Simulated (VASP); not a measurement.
# InAs: convergence, energy along a vibration (SMASS = -2)

InAs, atoms displaced along the mode, 2 atoms in the cell. R2SCAN, energy along a line of displacements; PAW potentials In_d, As (PBE set). VASP 6.6.1.

Wanted: harmonic frequency within 1 %.

Mode: optical mode at Gamma along [111].

POSCAR of the starting run:
```
InAs
1.0
    0.0000000000      3.0180000000      3.0180000000
    3.0180000000      0.0000000000      3.0180000000
    3.0180000000      3.0180000000      0.0000000000
In As
1 1
Direct
   -0.0030215457     -0.0030215457     -0.0030215457
    0.2546305453      0.2546305453      0.2546305453

    0.0045595125   0.0045595125   0.0045595125
   -0.0069874929  -0.0069874929  -0.0069874929
```

The series start from k mesh: 5 × 5 × 5; Cutoff (eV): 320; Step along the mode (Å): 0.02; Electronic threshold (eV): 1e-7; Precision and projection: Accurate, reciprocal space. Each series keeps the choices made before it, and each single choice may use up half of a tolerance.

## k mesh

| k mesh | Harmonic frequency (THz) | Time (s) |
|---|---|---|
| 2 × 2 × 2 | 6.793 | 166 |
| 3 × 3 × 3 | 6.691 | 196 |
| 4 × 4 × 4 | 6.647 | 282 |
| 5 × 5 × 5 | 6.629 | 369 |
| 6 × 6 × 6 | 6.626 | 632 |
| 7 × 7 × 7 (reference) | 6.621 | 893 |

Chosen: 4 × 4 × 4, the loosest value from which every tighter one stays within half of the tolerance.

## Cutoff (eV)

| Cutoff (eV) | Harmonic frequency (THz) | Time (s) |
|---|---|---|
| 170 | 6.677 | 112 |
| 210 | 6.647 | 139 |
| 240 | 6.642 | 197 |
| 280 | 6.641 | 174 |
| 320 | 6.647 | 282 |
| 360 (reference) | 6.652 | 286 |

Chosen: 170.

## Electronic threshold (eV)

| Electronic threshold (eV) | Harmonic frequency (THz) | Time (s) |
|---|---|---|
| 0.001 | 6.702 | 102 |
| 0.0001 | 6.662 | 97 |
| 1e-5 | 6.662 | 132 |
| 1e-6 | 6.661 | 110 |
| 1e-7 | 6.661 | 176 |
| 1e-8 (reference) | 6.661 | 167 |

Chosen: 0.0001.

Also changed on the way: Step along the mode (Å): 0.04.

## All choices together

| Input | Harmonic frequency (THz) | Time (s) |
|---|---|---|
| defaults on a coarse mesh (naive) | 6.292 | 12 |
| chosen settings | 6.662 | 97 |
| reference settings throughout | 6.62 | 1145 |

The tolerance is met.

## The input

INCAR:
```
ALGO     = Normal         # electronic algorithm
EDIFF    = 1E-4           # SCF threshold, eV
ENCUT    = 170            # plane-wave cutoff, eV
IBRION   = 0              # ionic algorithm
ISMEAR   = 0              # smearing method
ISYM     = 0            
KPAR     = 2            
LASPH    = T              # aspherical terms in the spheres
LCHARG   = F              # write CHGCAR
LMIXTAU  = T            
LREAL    = F              # projectors in reciprocal space
LWAVE    = F              # write WAVECAR
METAGGA  = R2SCAN         # meta-GGA
NELMIN   = 4            
NSW      = 9              # ionic steps
POTIM    = 1              # step
PREC     = Accurate       # precision mode
SIGMA    = 0.03           # smearing width, eV
SMASS    = -2            
```

KPOINTS:
```
Automatic mesh
0
Gamma
  4 4 4
  0 0 0
```

POSCAR:
```
InAs
1.0
    0.0000000000      3.0180000000      3.0180000000
    3.0180000000      0.0000000000      3.0180000000
    3.0180000000      3.0180000000      0.0000000000
In As
1 1
Direct
   -0.0060430915     -0.0060430915     -0.0060430915
    0.2592610906      0.2592610906      0.2592610906

    0.0091190251   0.0091190251   0.0091190251
   -0.0139749857  -0.0139749857  -0.0139749857
```

Commands:
```
cat potpaw_PBE.64/In_d/POTCAR potpaw_PBE.64/As/POTCAR > POTCAR
mpirun -np 2 vasp_std > vasp.out
```

Limits: NELMIN = 4 forces that many electronic steps, so a loose EDIFF looks better here than it is.

The chosen input took VASP 6.6.1 97 s on 2 cores (Intel Xeon Platinum 8175M @ 2.50GHz (Skylake/Cascade Lake)), a shared host.

## An input that fails: POTIM multiplies the typed steps tenfold

It runs to its end, but against the unchanged starting input it is off by 2973 % in the harmonic frequency.

Changes against the starting input:
```
- POTIM = 1
+ POTIM = 10
```
